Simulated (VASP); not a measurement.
# SrMg6Zr (P4/mmm) in VASP: notebook

The runs below take SrMg6Zr through single point, with PBEsol+D4, PBEsol.

Program: VASP 6.6.1. These are calculated values, not measurements. Logs are shortened: lines on timing, memory, paths and dates and some standing lists are left out, and cuts for length are marked.

### Step 1. The cell of the first run

Symmetry: P4/mmm, No. 123, tetragonal system. Conventional cell: a = 6.639 Å, b = 6.639 Å, c = 4.673 Å, α = 90.00°, β = 90.00°, γ = 90.00°. Within 4.4 Å of Sr (site symmetry 4/mmm) lie 12 Mg at 3.32 to 3.45 Å. Within 4.4 Å of Mg (site symmetry mmm) lie 8 Mg at 3.32 Å and 2 Sr at 3.32 Å and 2 Zr at 3.32 Å. Mg (site symmetry m2m) has 8 Mg at 3.04 to 3.60 Å and 2 Zr at 3.18 Å and 2 Sr at 3.45 Å within 4.0 Å. Zr (site symmetry 4/mmm) has 12 Mg at 3.18 to 3.32 Å within 4.2 Å.

### Step 2. Single point, PBEsol+D4

INCAR

```
SYSTEM = SrMg6Zr
ALGO = Normal
EDIFF = 1E-6
ENCUT = 600
GGA = PS
GGA_COMPAT = .False.
ISIF = 2
ISMEAR = -1
IVDW = 13
LASPH = .True.
LCHARG = .True.
LELF = .True.
LREAL = .False.
LVHAR = .True.
LWAVE = .False.
NBANDS = 27
NELM = 120
PREC = Accurate
SIGMA = 0.05
```

KPOINTS

```
k-points
0
Gamma
  4 4 5
  0 0 0
```

POSCAR

```
SrMg6Zr
1.0
    6.6386600000      0.0000000000      0.0000000000
    0.0000000000      6.6386600000      0.0000000000
    0.0000000000      0.0000000000      4.6730800000
Sr Mg Zr
1 6 1
Direct
    0.5000000000      0.5000000000      0.5000000000
    0.5000000000      0.0000000000      0.5000000000
    0.0000000000      0.5000000000      0.5000000000
    0.2291500000      0.2291500000      0.0000000000
    0.2291500000      0.7708500000      0.0000000000
    0.7708500000      0.2291500000      0.0000000000
    0.7708500000      0.7708500000      0.0000000000
    0.0000000000      0.0000000000      0.5000000000
```

Potentials or basis: VASP PAW PBE potentials, release 64 (Sr_sv, Mg, Zr_sv).

Run with:

```console
cat potpaw_PBE.64/Sr_sv/POTCAR potpaw_PBE.64/Mg/POTCAR potpaw_PBE.64/Zr_sv/POTCAR > POTCAR
mpirun -np 1 vasp_std > vasp.out
```

OUTCAR:

```text
SYSTEM = SrMg6Zr
   EDIFF = 1E-6
   ENCUT = 600
   GGA = PS
   ISIF = 2
   ISMEAR = -1
   IVDW = 13
   LASPH = .True.
   LREAL = .False.
   NELM = 120
   PREC = Accurate

 ion  position               nearest neighbor table
   1  0.500  0.500  0.500-   2 3.32   3 3.32   2 3.32   3 3.32   6 3.45   7 3.45   4 3.45   5 3.45
                             6 3.45   7 3.45   4 3.45   5 3.45
   2  0.500  0.000  0.500-   4 3.32   5 3.32   6 3.32   7 3.32   4 3.32   5 3.32   6 3.32   7 3.32
                             1 3.32   8 3.32   1 3.32   8 3.32
   3  0.000  0.500  0.500-   4 3.32   5 3.32   6 3.32   7 3.32   4 3.32   5 3.32   6 3.32   7 3.32
                             1 3.32   8 3.32   8 3.32   1 3.32
   4  0.229  0.229  0.000-   5 3.04   6 3.04   8 3.18   8 3.18   2 3.32   2 3.32   3 3.32   3 3.32
                             1 3.45   1 3.45   6 3.60   5 3.60
   5  0.229  0.771  0.000-   4 3.04   7 3.04   8 3.18   8 3.18   2 3.32   2 3.32   3 3.32   3 3.32
                             1 3.45   1 3.45   7 3.60   4 3.60
   6  0.771  0.229  0.000-   4 3.04   7 3.04   8 3.18   8 3.18   2 3.32   2 3.32   3 3.32   3 3.32
                             1 3.45   1 3.45   7 3.60   4 3.60
   7  0.771  0.771  0.000-   5 3.04   6 3.04   8 3.18   8 3.18   2 3.32   2 3.32   3 3.32   3 3.32
                             1 3.45   1 3.45   6 3.60   5 3.60
   8  0.000  0.000  0.500-   4 3.18   5 3.18   6 3.18   7 3.18   4 3.18   5 3.18   6 3.18   7 3.18
                             2 3.32   3 3.32   3 3.32   2 3.32

  LATTYP: Found a simple tetragonal cell.
 ALAT       =     6.6386600000
 C/A-ratio  =     0.7039191644

  Lattice vectors:

 A1 = (   6.6386600000,   0.0000000000,   0.0000000000)
 A2 = (   0.0000000000,   6.6386600000,   0.0000000000)
 A3 = (   0.0000000000,   0.0000000000,   4.6730800000)

Analysis of symmetry for initial positions (statically):
=====================================================================
 Subroutine PRICEL returns:
 Original cell was already a primitive cell.

 Routine SETGRP: Setting up the symmetry group for a
 simple tetragonal supercell.

 Subroutine GETGRP returns: Found 16 space group operations
 (whereof 16 operations were pure point group operations)
 out of a pool of 16 trial point group operations.

The static configuration has the point symmetry D_4h.

Analysis of symmetry for dynamics (positions and initial velocities):
=====================================================================
 Subroutine PRICEL returns:
 Original cell was already a primitive cell.

 Routine SETGRP: Setting up the symmetry group for a
 simple tetragonal supercell.

 Subroutine GETGRP returns: Found 16 space group operations
 (whereof 16 operations were pure point group operations)
 out of a pool of 16 trial point group operations.

The dynamic configuration has the point symmetry D_4h.

 Subroutine INISYM returns: Found 16 space group operations
 (whereof 16 operations are pure point group operations),
 and found     1 'primitive' translations

----------------------------------------------------------------------------------------

                                     Primitive cell

  volume of cell :     205.9511

  direct lattice vectors                    reciprocal lattice vectors
     6.638660000  0.000000000  0.000000000     0.150632808  0.000000000  0.000000000
     0.000000000  6.638660000  0.000000000     0.000000000  0.150632808  0.000000000
     0.000000000  0.000000000  4.673080000     0.000000000  0.000000000  0.213991629

  length of vectors
     6.638660000  6.638660000  4.673080000     0.150632808  0.150632808  0.213991629

  position of ions in fractional coordinates (direct lattice)
     0.500000000  0.500000000  0.500000000
     0.500000000  0.000000000  0.500000000
     0.000000000  0.500000000  0.500000000
     0.229150000  0.229150000  0.000000000
     0.229150000  0.770850000  0.000000000
     0.770850000  0.229150000  0.000000000
     0.770850000  0.770850000  0.000000000
     0.000000000  0.000000000  0.500000000

  ion indices of the primitive-cell ions
   primitive index   ion index
                 1           1
                 2           2
                 3           3
                 4           4
                 5           5
                 6           6
                 7           7
                 8           8

----------------------------------------------------------------------------------------

 KPOINTS: k-points

Automatic generation of k-mesh.
 Grid dimensions read from file:
 generate k-points for:    4    4    5

 Generating k-lattice:

  Cartesian coordinates                     Fractional coordinates (reciprocal lattice)
     0.037658202  0.000000000  0.000000000     0.250000000  0.000000000  0.000000000
     0.000000000  0.037658202  0.000000000     0.000000000  0.250000000  0.000000000
     0.000000000  0.000000000  0.042798326     0.000000000  0.000000000  0.200000000

  Length of vectors
     0.037658202  0.037658202  0.042798326

  Shift w.r.t. Gamma in fractional coordinates (k-lattice)
     0.000000000  0.000000000  0.000000000

 Subroutine IBZKPT returns following result:
 ===========================================

 Found     18 irreducible k-points:

 Following reciprocal coordinates:
            Coordinates               Weight
  0.000000  0.000000  0.000000      1.000000
  0.250000  0.000000  0.000000      4.000000
  0.500000  0.000000  0.000000      2.000000
  0.250000  0.250000  0.000000      4.000000
  0.500000  0.250000  0.000000      4.000000
  0.500000  0.500000  0.000000      1.000000
[... 10 lines left out ...]
  0.500000  0.250000  0.400000      8.000000
  0.500000  0.500000  0.400000      2.000000
   k-points           NKPTS =     18   k-points in BZ     NKDIM =     18   number of bands    NBANDS=     27
   number of dos      NEDOS =    301   number of ions     NIONS =      8
   total plane-waves  NPLWV = 116640
   dimension x,y,z NGX =    54 NGY =   54 NGZ =   40
   dimension x,y,z NGXF=   108 NGYF=  108 NGZF=   80
   ions per type =               1   6   1
   NGX,Y,Z   is equivalent  to a cutoff of  13.52, 13.52, 14.23 a.u.
   NGXF,Y,Z  is equivalent  to a cutoff of  27.05, 27.05, 28.46 a.u.
 SYSTEM =  SrMg6Zr
   PREC   = accura    normal or accurate (medium, high low for compatibility)
   ISTART =      0    job   : 0-new  1-cont  2-samecut
   ICHARG =      2    charge: 1-file 2-atom 10-const
   ISPIN  =      1    spin polarized calculation?
   LNONCOLLINEAR =      F non collinear calculations
   LSORBIT =      F    spin-orbit coupling
   LASPH  =      T    aspherical Exc in radial PAW
   ENCUT  =  600.0 eV  44.10 Ry    6.64 a.u.  13.26 13.26  9.33*2*pi/ulx,y,z
   NELM   =    120;   NELMIN=  2; NELMDL= -5     # of ELM steps
   EDIFF  = 0.1E-05   stopping-criterion for ELM
   LREAL  =      F    real-space projection
   EDIFFG = 0.1E-04   stopping-criterion for IOM
   NSW    =      0    number of steps for IOM
   IBRION =     -1    ionic relax: 0-MD 1-quasi-New 2-CG
   NFREE  =      0    steps in history (QN), initial steepest desc. (CG)
   ISIF   =      2    stress and relaxation
   ISYM   =      2    0-nonsym 1-usesym 2-fastsym
   POTIM  = 0.5000    time-step for ionic-motion
   TEBEG  =    0.0;   TEEND  =   0.0 temperature during run
   PSTRESS=    0.0 pullay stress
   NELECT =      34.0000    total number of electrons
   NUPDOWN=      -1.0000    fix difference up-down
   EMIN   =  10.00;   EMAX   =-10.00  energy-range for DOS
   EFERMI =   0.00;   METHOD = LEGACY
   ISMEAR =    -1;   SIGMA  =   0.05  broadening in eV -4-tet -1-fermi 0-gaus
   EFERMI_NEDOS =   21; number of points for ismear=-14 and -15
   IALGO  =     38    algorithm
   IMIX   =      4    mixing-type and parameters
     AMIX     =   0.40;   BMIX     =  1.00
     AMIX_MAG =   1.60;   BMIX_MAG =  1.00
  volume/ion in A,a.u.               =      25.74       173.73
  Fermi-wavevector in a.u.,A,eV,Ry     =   0.898076  1.697118 10.973651  0.806541
  Thomas-Fermi vector in A             =   2.020740
   LORBIT       =      0    0 simple, 1 ext, 2 COOP (PROOUT), +10 PAW based schemes
   GGA     = PS    functional components
   LHFCALC =     F    Hartree Fock is set to
   AEXX    =    0.0000 exact exchange contribution
   IVDW    =    13    specifies the selected vdW correction
   LEPSILON=     F    determine dielectric tensor
   LRPA    =     F    only Hartree local field effects (RPA)
 non-spin polarized calculation
  energy-cutoff  :      600.00
  volume of cell :      205.95
 maximum number of plane-waves:      6906
 NGX is ok and might be reduce to    54
   NGX = 27   NGY = 27   NGZ = 19

 number of electron      34.0000001 magnetization

 Free energy of the ion-electron system (eV)
  ---------------------------------------------------
  ext. energy  EPLUGINS =         0.00000000
  ---------------------------------------------------
  free energy    TOTEN  =       -20.76035065 eV

  energy without entropy =      -20.69879765  energy(sigma->0) =      -20.72957415

 E-fermi :   2.8291     XC(G=0):  -8.7680

 val. band max:        2.8005936837   @ k =   0.5000   0.0000   0.0000
 cond. band min:       2.8537499288   @ k =   0.2500   0.0000   0.4000
 fundamental gap:      0.0531562452
 Fermi energy:         2.8290679356

 k-point     1 :       0.0000    0.0000    0.0000
  band No.  band energies     occupation
      1     -46.1532      2.00000
      2     -32.4711      2.00000
      3     -24.2196      2.00000
      4     -24.1647      2.00000
      5     -24.1647      2.00000
      6     -14.6019      2.00000
[... 19 lines left out ...]
     26       5.6892      0.00000
     27       5.9409      0.00000

 k-point     2 :       0.2500    0.0000    0.0000
  band No.  band energies     occupation
      1     -46.1532      2.00000
      2     -32.4711      2.00000
      3     -24.2196      2.00000
      4     -24.1648      2.00000
      5     -24.1647      2.00000
      6     -14.6031      2.00000
[... 472 lines left out ...]
 k-point    18 :       0.5000    0.5000    0.4000
  band No.  band energies     occupation
      1     -46.1530      2.00000
      2     -32.4696      2.00000
      3     -24.2287      2.00000
      4     -24.1640      2.00000
      5     -24.1640      2.00000
      6     -14.5981      2.00000
[... 19 lines left out ...]
     26       6.2734      0.00000
     27       6.4554      0.00000

------------------------ aborting loop because EDIFF is reached ----------------------------------------

  DFT-D4 for vdW energy calculation

  Edisp (eV):   -0.68785

  FORCE on cell =-STRESS in cart. coord.  units (eV):
  Direction    XX          YY          ZZ          XY          YZ          ZX
  --------------------------------------------------------------------------------------
  -------------------------------------------------------------------------------------
  Total      -1.74298    -1.74298    -2.73534     0.00000     0.00000     0.00000
  in kB     -13.55934   -13.55934   -21.27930     0.00000     0.00000     0.00000
  external pressure =      -16.13 kB  Pullay stress =        0.00 kB

 VOLUME and BASIS-vectors are now :
 -----------------------------------------------------------------------------
  energy-cutoff  :      600.00
  volume of cell :      205.95
      direct lattice vectors                 reciprocal lattice vectors
     6.638660000  0.000000000  0.000000000     0.150632808  0.000000000  0.000000000
     0.000000000  6.638660000  0.000000000     0.000000000  0.150632808  0.000000000
     0.000000000  0.000000000  4.673080000     0.000000000  0.000000000  0.213991629

 POSITION                                       TOTAL-FORCE (eV/Angst)
 -----------------------------------------------------------------------------------
      3.31933      3.31933      2.33654         0.000000      0.000000      0.000000
      3.31933      0.00000      2.33654         0.000000      0.000000      0.000000
      0.00000      3.31933      2.33654         0.000000      0.000000      0.000000
      1.52125      1.52125      0.00000        -0.004108     -0.004108     -0.000000
      1.52125      5.11741      0.00000        -0.004108      0.004108      0.000000
      5.11741      1.52125      0.00000         0.004108     -0.004108     -0.000000
      5.11741      5.11741      0.00000         0.004108      0.004108      0.000000
      0.00000      0.00000      2.33654         0.000000      0.000000      0.000000
 -----------------------------------------------------------------------------------
    total drift:                               -0.000000      0.000000      0.000000

  FREE ENERGIE OF THE ION-ELECTRON SYSTEM (eV)
  ---------------------------------------------------
  free  energy   TOTEN  =       -21.4482017866 eV

  energy  without entropy=      -21.3866487804  energy(sigma->0) =      -21.41742528
```

It took 2.5 min on 1 thread of Intel Xeon Platinum 8259CL at 2.50GHz (Skylake/Cascade Lake), shared host; peak memory 0.41 GiB.

What came out:

```
Free energy                : -21.4482 eV
Pressure                   : -1.6 GPa
Largest force              : 0.006 eV/Å
Band gap on the k mesh     : zero (bands 17 and 18 overlap by 0.67 eV)
Dispersion energy per atom : -0.086 eV
```

Forces in eV/Å, atoms in the order of the input:
```
Sr   0.000  0.000  0.000
Mg   0.000  0.000  0.000
Mg   0.000  0.000  0.000
Mg  -0.004 -0.004  0.000
Mg  -0.004  0.004  0.000
Mg   0.004 -0.004  0.000
Mg   0.004  0.004  0.000
Zr   0.000  0.000  0.000
```

Stress tensor (GPa, compression positive):
```
-1.36  0.00  0.00
 0.00 -1.36  0.00
 0.00  0.00 -2.13
```

Caveat: the PAW data sets were made with another functional, which shifts forces and pressure a little.

### Step 3. Single point, PBEsol

INCAR

```
SYSTEM = SrMg6Zr
PREC     = Accurate       ! precision mode
ENCUT    = 600            ! plane-wave cutoff, eV
EDIFF    = 1E-6           ! SCF threshold, eV
ISMEAR   = -1             ! smearing method
SIGMA    = 0.05           ! smearing width, eV
LREAL    = .FALSE.        ! projectors in reciprocal space
LASPH    = .TRUE.         ! aspherical terms in the spheres
NELM     = 120            ! most SCF steps
ALGO     = Normal         ! electronic algorithm
ISIF     = 2              ! what is computed and relaxed
LWAVE    = .FALSE.        ! write WAVECAR
LCHARG   = .TRUE.         ! write CHGCAR
GGA      = PS             ! functional
LELF     = .TRUE.         ! ELF
LVHAR    = .TRUE.       
NBANDS   = 27             ! bands
GGA_COMPAT= .FALSE.
```

KPOINTS

```
Automatic mesh
0
G
  4 4 5
  0 0 0
```

POSCAR is that of step 2.

Potentials or basis: VASP PAW PBE potentials, release 64 (Sr_sv, Mg, Zr_sv).

Run with:

```console
cat potpaw_PBE.64/Sr_sv/POTCAR potpaw_PBE.64/Mg/POTCAR potpaw_PBE.64/Zr_sv/POTCAR > POTCAR
mpirun -np 1 vasp_std > vasp.out
```

It took 2.3 min on 1 thread of Intel Xeon Platinum 8259CL at 2.50GHz (Skylake/Cascade Lake), shared host; peak memory 0.41 GiB.

It converged, with:

```
Free energy            : -20.7604 eV
Pressure               : -1.1 GPa
Largest force          : 0.006 eV/Å
Band gap on the k mesh : zero (bands 17 and 18 overlap by 0.67 eV)
```

Forces in eV/Å, atoms in the order of the input:
```
Sr   0.000  0.000  0.000
Mg   0.000  0.000  0.000
Mg   0.000  0.000  0.000
Mg  -0.004 -0.004  0.000
Mg  -0.004  0.004  0.000
Mg   0.004 -0.004  0.000
Mg   0.004  0.004  0.000
Zr   0.000  0.000  0.000
```

Stress tensor (GPa, compression positive):
```
-0.82  0.00  0.00
 0.00 -0.82  0.00
 0.00  0.00 -1.59
```

Levels at points of the mesh, in eV from the Fermi level:
```
           k point  band 14  band 15  band 16  band 17  band 18  band 19  band 20  band 21
(0.00, 0.00, 0.00)    -0.80    -0.65     0.28     0.28     0.65     0.70     0.70     1.48
(0.50, 0.00, 0.00)    -1.46    -0.51    -0.03     0.37     0.63     0.74     1.11     1.54
(0.50, 0.50, 0.00)    -0.36    -0.11    -0.11     0.22     0.65     2.19     2.33     2.33
```

Caveat: the PAW data sets were made with another functional, which shifts forces and pressure a little.

The gap in the log of VASP goes by the Fermi energy; the results here count the filled bands.